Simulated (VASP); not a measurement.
# FeBiO3: structure and properties in VASP, part 3 of 11

Aim: relax FeBiO3 with LDA + U, compute its properties on that cell and hold them against experiment. The start is a cell from a database of measured crystal structures.

VASP 6.6.1; LDA, DFT+U (Fe d 5 eV), spin-polarised from a ferromagnetic start; plane waves and PAW (Fe, Bi_d, O).

Still holding for the runs below: The magnetic state follows from one typed start and may not be the lowest. The valence top and the conduction bottom belong to opposite spins.

So far, gap on the k-mesh (eV): step 2 (full relaxation (LDA + U)) 1.41. The relaxed cell has a = 5.501, c = 13.543 Å (conventional setting).

### 3. Second relaxation

A relaxation keeps the plane waves of the cell it began with, so it is repeated from the new cell, on a basis made for it.

INCAR reads:

```
SYSTEM = FeBiO3
PREC = Accurate
ENCUT = 520
EDIFF = 1E-06
NELM = 100
ISMEAR = 0
SIGMA = 0.05
LREAL = .FALSE.
ALGO = Normal
GGA = CA
NBANDS = 60
ISPIN = 2
MAGMOM = 3 3 0 0 0 0 0 0 0 0
LDAU = .TRUE.
LDAUTYPE = 2
LDAUL = 2 -1 -1
LDAUU = 5 0 0
LDAUJ = 0 0 0
LDAUPRINT = 1
LASPH = .TRUE.
LMAXMIX = 4
LORBIT = 11
LWAVE = .FALSE.
LCHARG = .FALSE.
KPAR = 8
IBRION = 2
NSW = 60
ISIF = 3
EDIFFG = -0.01
```

POSCAR reads:

```
FeBiO3
1.0
    2.7504224787      1.5879571585      4.5143035215
   -2.7504224787      1.5879571585      4.5143035215
    0.0000000000     -3.1759143169      4.5143035215
Fe Bi O
2 2 6
Direct
    0.2217903325      0.2217903325      0.2217903325
    0.7217903325      0.7217903325      0.7217903325
    0.9953359367      0.9953359367      0.9953359367
    0.4953359367      0.4953359367      0.4953359367
    0.3919363528      0.5364934823      0.9385438958
    0.9385438958      0.3919363528      0.5364934823
    0.5364934823      0.9385438958      0.3919363528
    0.4385438958      0.0364934823      0.8919363528
    0.0364934823      0.8919363528      0.4385438958
    0.8919363528      0.4385438958      0.0364934823
```

KPOINTS reads:

```
Automatic mesh
0
Gamma
6 6 6
0 0 0
```

PAW data sets: Fe, Bi_d and O (LDA family, release 64).

On the command line:

```console
$ mpirun -np 8 vasp_std
```

The log of the run:

```text
[banner, memory and clock lines left out]
running    8 mpi-ranks, on    1 nodes
 distrk:  each k-point on    1 cores,    8 groups
 distr:  one band on    1 cores,    1 groups

 POSCAR found type information on POSCAR FeBiO
 POSCAR found :  3 types and      10 ions
 [... a notice as in an earlier step ...]

 LDA part: xc-table for (Slater(with rela. corr.)+CA(PZ))
 , standard interpolation
 POSCAR, INCAR and KPOINTS ok, starting setup
 FFT: planning ... GRIDC
 FFT: planning ... GRID_SOFT
 FFT: planning ... GRID
 WAVECAR not read
 entering main loop
       N       E                     dE             d eps       ncg     rms          rms(c)
DAV:   1     0.111105117104E+04    0.11111E+04   -0.37474E+04  7680   0.173E+03
DAV:   2     0.128507076900E+03   -0.98254E+03   -0.90231E+03  7848   0.498E+02
DAV:   3    -0.691330336914E+02   -0.19764E+03   -0.18287E+03  8584   0.222E+02
DAV:   4    -0.828064546805E+02   -0.13673E+02   -0.13487E+02  9196   0.626E+01
DAV:   5    -0.832702998251E+02   -0.46385E+00   -0.46313E+00 10600   0.116E+01    0.447E+01
DAV:   6    -0.684913695924E+02    0.14779E+02   -0.78057E+01 12320   0.109E+02    0.673E+01
DAV:   7    -0.698194396803E+02   -0.13281E+01   -0.17119E+01  9700   0.349E+01    0.313E+01
DAV:   8    -0.695063049567E+02    0.31313E+00   -0.22693E+00 11528   0.847E+00    0.217E+01
DAV:   9    -0.693930619207E+02    0.11324E+00   -0.52444E-01 10152   0.107E+01    0.872E+00
DAV:  10    -0.694102655614E+02   -0.17204E-01   -0.11405E-01  9368   0.499E+00    0.217E+00
DAV:  11    -0.693951985991E+02    0.15067E-01   -0.37438E-02 10260   0.266E+00    0.116E+00
DAV:  12    -0.693934863810E+02    0.17122E-02   -0.21438E-02 11188   0.162E+00    0.378E-01
DAV:  13    -0.693941358196E+02   -0.64944E-03   -0.58650E-03  9548   0.397E-01    0.911E-02
DAV:  14    -0.693941850063E+02   -0.49187E-04   -0.59697E-04 10652   0.215E-01    0.103E-01
DAV:  15    -0.693942023668E+02   -0.17360E-04   -0.70177E-05  9824   0.577E-02    0.459E-02
DAV:  16    -0.693942004885E+02    0.18783E-05   -0.83546E-06 10376   0.254E-02    0.138E-02
DAV:  17    -0.693941997152E+02    0.77329E-06   -0.37436E-06  6680   0.240E-02
   1 F= -.69394200E+02 E0= -.69394200E+02  d E =-.693942E+02  mag=    10.0000
 curvature:   0.00 expect dE= 0.000E+00 dE for cont linesearch  0.000E+00
 trial: gam= 0.00000 g(F)=  0.330E-04 g(S)=  0.295E-04 ort = 0.000E+00 (trialstep = 0.100E+01)
 search vector abs. value=  0.625E-04
 reached required accuracy - stopping structural energy minimisation
```

The job ended after 50 s (8 MPI ranks of Intel Xeon 6975P-C (Granite Rapids), shared host; peak memory 3.7 GiB; 6.5 min of CPU time).

Parts of OUTCAR (step 3):

```text
  LATTYP: Found a trigonal (rhomboedric) cell.
 ALAT       =     5.5195441870
 COS(alpha) =     0.5033820827

 Found     32 irreducible k-points:

   ENCUT  =  520.0 eV  38.22 Ry    6.18 a.u.  10.26 10.26 10.26*2*pi/ulx,y,z

   NELECT =      82.0000    total number of electrons

atom =   1  type =  1  l = 2

 onsite density matrix

spin component  1

  1.0209 -0.0301  0.0000 -0.0336  0.0000
 -0.0301  1.0441  0.0000 -0.0000 -0.0336
  0.0000  0.0000  0.9860  0.0000  0.0000
 -0.0336 -0.0000  0.0000  1.0441  0.0301
  0.0000 -0.0336  0.0000  0.0301  1.0209

spin component  2

  0.1594 -0.0436  0.0000 -0.0713  0.0000
 -0.0436  0.2036 -0.0000  0.0000 -0.0713
  0.0000 -0.0000  0.0922  0.0000  0.0000
 -0.0713  0.0000  0.0000  0.2036  0.0436
  0.0000 -0.0713  0.0000  0.0436  0.1594

 occupancies and eigenvectors

  o =  0.0922  v =  0.0000  0.0000  0.0000  0.0000  0.0000 -0.0000 -0.0000  1.0000  0.0000 -0.0000      0.0000  0.0000  0.0000  0.0000  0.0000  0.0000  0.0000  0.0000  0.0000  0.0000
  o =  0.0950  v =  0.0000  0.0000  0.0000  0.0000  0.0000  0.1860  0.5806  0.0000 -0.1875  0.7702      0.0000  0.0000  0.0000  0.0000  0.0000  0.0000  0.0000  0.0000  0.0000  0.0000
  o =  0.0950  v =  0.0000  0.0000  0.0000  0.0000  0.0000  0.7702  0.1875  0.0000  0.5806 -0.1860      0.0000  0.0000  0.0000  0.0000  0.0000  0.0000  0.0000  0.0000  0.0000  0.0000
  o =  0.2680  v =  0.0000  0.0000  0.0000  0.0000  0.0000 -0.5785  0.1777  0.0000  0.7722  0.1937      0.0000  0.0000  0.0000  0.0000  0.0000  0.0000  0.0000  0.0000  0.0000  0.0000
  o =  0.2680  v =  0.0000  0.0000  0.0000  0.0000  0.0000  0.1937 -0.7722  0.0000  0.1777  0.5785      0.0000  0.0000  0.0000  0.0000  0.0000  0.0000  0.0000  0.0000  0.0000  0.0000
  o =  0.9859  v =  0.2454  0.5611 -0.0000 -0.2465  0.7512  0.0000  0.0000  0.0000  0.0000  0.0000      0.0000  0.0000  0.0000  0.0000  0.0000  0.0000  0.0000  0.0000  0.0000  0.0000
  o =  0.9859  v =  0.7512  0.2465 -0.0000  0.5611 -0.2454  0.0000  0.0000  0.0000  0.0000  0.0000      0.0000  0.0000  0.0000  0.0000  0.0000  0.0000  0.0000  0.0000  0.0000  0.0000
  o =  0.9860  v =  0.0000  0.0000  1.0000 -0.0000  0.0000  0.0000  0.0000  0.0000  0.0000  0.0000      0.0000  0.0000  0.0000  0.0000  0.0000  0.0000  0.0000  0.0000  0.0000  0.0000
  o =  1.0790  v = -0.5575  0.2348  0.0000  0.7545  0.2543  0.0000  0.0000  0.0000  0.0000  0.0000      0.0000  0.0000  0.0000  0.0000  0.0000  0.0000  0.0000  0.0000  0.0000  0.0000
  o =  1.0790  v =  0.2543 -0.7545 -0.0000  0.2348  0.5575  0.0000  0.0000  0.0000  0.0000  0.0000      0.0000  0.0000  0.0000  0.0000  0.0000  0.0000  0.0000  0.0000  0.0000  0.0000

atom =   2  type =  1  l = 2

 onsite density matrix

spin component  1

  1.0209  0.0301 -0.0000 -0.0336 -0.0000
  0.0301  1.0441  0.0000  0.0000 -0.0336
 -0.0000  0.0000  0.9860 -0.0000  0.0000
 -0.0336  0.0000 -0.0000  1.0441 -0.0301
 -0.0000 -0.0336  0.0000 -0.0301  1.0209

spin component  2

  0.1594  0.0436 -0.0000 -0.0713 -0.0000
  0.0436  0.2036 -0.0000 -0.0000 -0.0713
 -0.0000 -0.0000  0.0922 -0.0000  0.0000
 -0.0713 -0.0000 -0.0000  0.2036 -0.0436
 -0.0000 -0.0713  0.0000 -0.0436  0.1594

 occupancies and eigenvectors

  o =  0.0922  v =  0.0000  0.0000  0.0000  0.0000  0.0000  0.0000 -0.0000  1.0000 -0.0000 -0.0000      0.0000  0.0000  0.0000  0.0000  0.0000  0.0000  0.0000  0.0000  0.0000  0.0000
  o =  0.0950  v =  0.0000  0.0000  0.0000  0.0000  0.0000  0.1860 -0.5806 -0.0000 -0.1875 -0.7702      0.0000  0.0000  0.0000  0.0000  0.0000  0.0000  0.0000  0.0000  0.0000  0.0000
  o =  0.0950  v =  0.0000  0.0000  0.0000  0.0000  0.0000  0.7702 -0.1875 -0.0000  0.5806  0.1860      0.0000  0.0000  0.0000  0.0000  0.0000  0.0000  0.0000  0.0000  0.0000  0.0000
  o =  0.2680  v =  0.0000  0.0000  0.0000  0.0000  0.0000 -0.5785 -0.1778 -0.0000  0.7721 -0.1937      0.0000  0.0000  0.0000  0.0000  0.0000  0.0000  0.0000  0.0000  0.0000  0.0000
  o =  0.2680  v =  0.0000  0.0000  0.0000  0.0000  0.0000  0.1937  0.7721 -0.0000  0.1778 -0.5785      0.0000  0.0000  0.0000  0.0000  0.0000  0.0000  0.0000  0.0000  0.0000  0.0000
  o =  0.9859  v =  0.2454 -0.5611  0.0000 -0.2465 -0.7511  0.0000  0.0000  0.0000  0.0000  0.0000      0.0000  0.0000  0.0000  0.0000  0.0000  0.0000  0.0000  0.0000  0.0000  0.0000
  o =  0.9859  v =  0.7511 -0.2465  0.0000  0.5611  0.2454  0.0000  0.0000  0.0000  0.0000  0.0000      0.0000  0.0000  0.0000  0.0000  0.0000  0.0000  0.0000  0.0000  0.0000  0.0000
  o =  0.9860  v = -0.0000  0.0000  1.0000  0.0000  0.0000  0.0000  0.0000  0.0000  0.0000  0.0000      0.0000  0.0000  0.0000  0.0000  0.0000  0.0000  0.0000  0.0000  0.0000  0.0000
  o =  1.0790  v = -0.5576 -0.2349 -0.0000  0.7545 -0.2543  0.0000  0.0000  0.0000  0.0000  0.0000      0.0000  0.0000  0.0000  0.0000  0.0000  0.0000  0.0000  0.0000  0.0000  0.0000
  o =  1.0790  v =  0.2543  0.7545  0.0000  0.2349 -0.5576  0.0000  0.0000  0.0000  0.0000  0.0000      0.0000  0.0000  0.0000  0.0000  0.0000  0.0000  0.0000  0.0000  0.0000  0.0000

 E-fermi :   6.5693

 spin component 1
 k-point     1 :       0.0000    0.0000    0.0000
  band No.  band energies     occupation
    ...
     42       4.9025      1.00000
     43       5.0573      1.00000
     44       5.2752      1.00000
     45       6.3543      1.00000
     46       6.3543      1.00000
     47      11.5985      0.00000
     48      11.5985      0.00000
     49      12.1135      0.00000
     50      12.1367      0.00000
     51      12.4441      0.00000
    ...

 k-point     2 :       0.1667   -0.0000    0.0000
  band No.  band energies     occupation
    ...
     42       4.9643      1.00000
     43       5.2958      1.00000
     44       5.4702      1.00000
     45       6.1911      1.00000
     46       6.2117      1.00000
     47      10.9915      0.00000
     48      11.2236      0.00000
     49      11.9967      0.00000
     50      12.0087      0.00000
     51      12.1847      0.00000
    ...

 k-point     3 :       0.3333   -0.0000    0.0000
  band No.  band energies     occupation
    ...
     42       5.1418      1.00000
     43       5.3553      1.00000
     44       5.4551      1.00000
     45       5.8554      1.00000
     46       5.9807      1.00000
     47      10.0789      0.00000
     48      10.3865      0.00000
     49      11.4650      0.00000
     50      11.4702      0.00000
     51      12.1007      0.00000
    ...

 k-point     4 :       0.5000   -0.0000    0.0000
  band No.  band energies     occupation
    ...
     42       4.9770      1.00000
     43       5.4381      1.00000
     44       5.4381      1.00000
     45       5.7424      1.00000
     46       5.7424      1.00000
     47       9.7548      0.00000
     48       9.7548      0.00000
     49      11.2445      0.00000
     50      11.2445      0.00000
     51      12.1506      0.00000
    ...

  Total       -0.0266294     -0.0266294      0.0685326      0.0000000      0.0000000      0.0000000
  in kB       -0.3606545     -0.3606545      0.9281700      0.0000000      0.0000000      0.0000000
  external PRESSURE =       0.0689536 kB  Pullay stress =       0.0000000 kB

  energy-cutoff  :      520.00
  volume of cell :      118.30
      direct lattice vectors                 reciprocal lattice vectors
     2.750422479  1.587957159  4.514303521     0.181790254  0.104956652  0.073839371
    -2.750422479  1.587957159  4.514303521    -0.181790254  0.104956652  0.073839371
     0.000000000 -3.175914317  4.514303521     0.000000000 -0.209913304  0.073839371

 POSITION                                       TOTAL-FORCE (eV/Angst)
 -----------------------------------------------------------------------------------
      0.00000      0.00000      3.00369         0.000000      0.000000      0.009203
      0.00000      0.00000      9.77514         0.000000      0.000000      0.009203
      0.00000      0.00000     13.47975         0.000000      0.000000      0.004016
      0.00000      0.00000      6.70829         0.000000      0.000000      0.004016
     -0.39759     -1.50643      8.42809        -0.003759     -0.006837     -0.004406
      1.50340      0.40889      8.42809         0.007801      0.000164     -0.004406
     -1.10581      1.09754      8.42809        -0.004042      0.006674     -0.004406
      1.10581     -2.07837      6.17093         0.004042      0.006674     -0.004406
     -2.35283      0.08153      6.17093         0.003759     -0.006837     -0.004406
      1.24702      1.99685      6.17093        -0.007801      0.000164     -0.004406
 -----------------------------------------------------------------------------------
    total drift:                               -0.000000     -0.000001      0.000720

  FREE ENERGIE OF THE ION-ELECTRON SYSTEM (eV)
  ---------------------------------------------------
  free  energy   TOTEN  =       -69.3941997152 eV

  energy  without entropy=      -69.3941997152  energy(sigma->0) =      -69.39419972

 total charge
# of ion       s       p       d       tot
------------------------------------------
    1        0.405   0.603   5.902   6.910
    2        0.405   0.603   5.902   6.910
    3        1.657   0.870  10.030  12.557
    4        1.657   0.870  10.030  12.557
    5        1.559   3.436   0.000   4.994
    6        1.559   3.436   0.000   4.994
    7        1.559   3.436   0.000   4.994
    8        1.559   3.436   0.000   4.994
    9        1.559   3.436   0.000   4.994
   10        1.559   3.436   0.000   4.994
--------------------------------------------------
tot         13.476  23.559  31.865  68.901

 magnetization (x)
# of ion       s       p       d       tot
------------------------------------------
    1        0.020   0.042   4.288   4.350
    2        0.020   0.042   4.288   4.350
    3        0.005   0.013   0.001   0.019
    4        0.005   0.013   0.001   0.019
    5        0.011   0.176   0.000   0.186
    6        0.011   0.176   0.000   0.186
    7        0.011   0.176   0.000   0.186
    8        0.011   0.176   0.000   0.186
    9        0.011   0.176   0.000   0.186
   10        0.011   0.176   0.000   0.186
--------------------------------------------------
tot          0.117   1.162   8.578   9.857

[... 5 parts as in an earlier step ...]

[... 11 further parts left out ...]
```

CONTCAR:

```
FeBiO3
   1.00000000000000
     2.7504224787000000    1.5879571585000001    4.5143035214999996
    -2.7504224787000000    1.5879571585000001    4.5143035214999996
     0.0000000000000000   -3.1759143169000001    4.5143035214999996
  Fe              Bi              O
     2     2     6
Direct
     0.2217903324999995    0.2217903324999995    0.2217903324999995
     0.7217903324999995    0.7217903324999995    0.7217903324999995
     0.9953359367000019    0.9953359367000019    0.9953359367000019
     0.4953359367000019    0.4953359367000019    0.4953359367000019
     0.3919363528000019    0.5364934823000027    0.9385438958000023
     0.9385438958000023    0.3919363528000019    0.5364934823000027
     0.5364934823000027    0.9385438958000023    0.3919363528000019
     0.4385438958000023    0.0364934823000027    0.8919363528000019
     0.0364934823000027    0.8919363528000019    0.4385438958000023
     0.8919363528000019    0.4385438958000023    0.0364934823000027
```

Little changed from the start: no atom moved by 0.005 Å and no cell edge by 0.1 %.

This step gave:

```yaml
free_energy_toten: -69.3942 eV
fermi_energy: 6.569 eV
pressure: 0.006895 GPa
least_direct_gap_on_the_k_mesh_within_one_spin: 1.948 eV
scf_cycles_over_all_ionic_steps: 17
gap_on_the_k_mesh: 1.412 eV
```

It ends with a largest force of 0.009 eV/Å and a pressure of 0.01 GPa. The volume moved by under 0.01 %: the run met its threshold at the first step.

[end of part 3 of 11]

[Lines on the potential files, build, host, timing and source positions are cut from VASP's logs without a mark.]

[Logs are printed without paths, hosts, clocks, repeated set-up lines and the standing remarks that a program may print on its own settings, such as how far it seeks lower states.]

[Hosts, paths, dates, database ids (printed as entryN), source tags and the programs' standing remarks are cut or masked in the printed files.]

[A measured line is paired with the nearest computed mode of its activity, which favours agreement.]

[In band tables of VASP the shares of atoms and orbitals are scaled to a sum of 1 inside the atoms' spheres.]
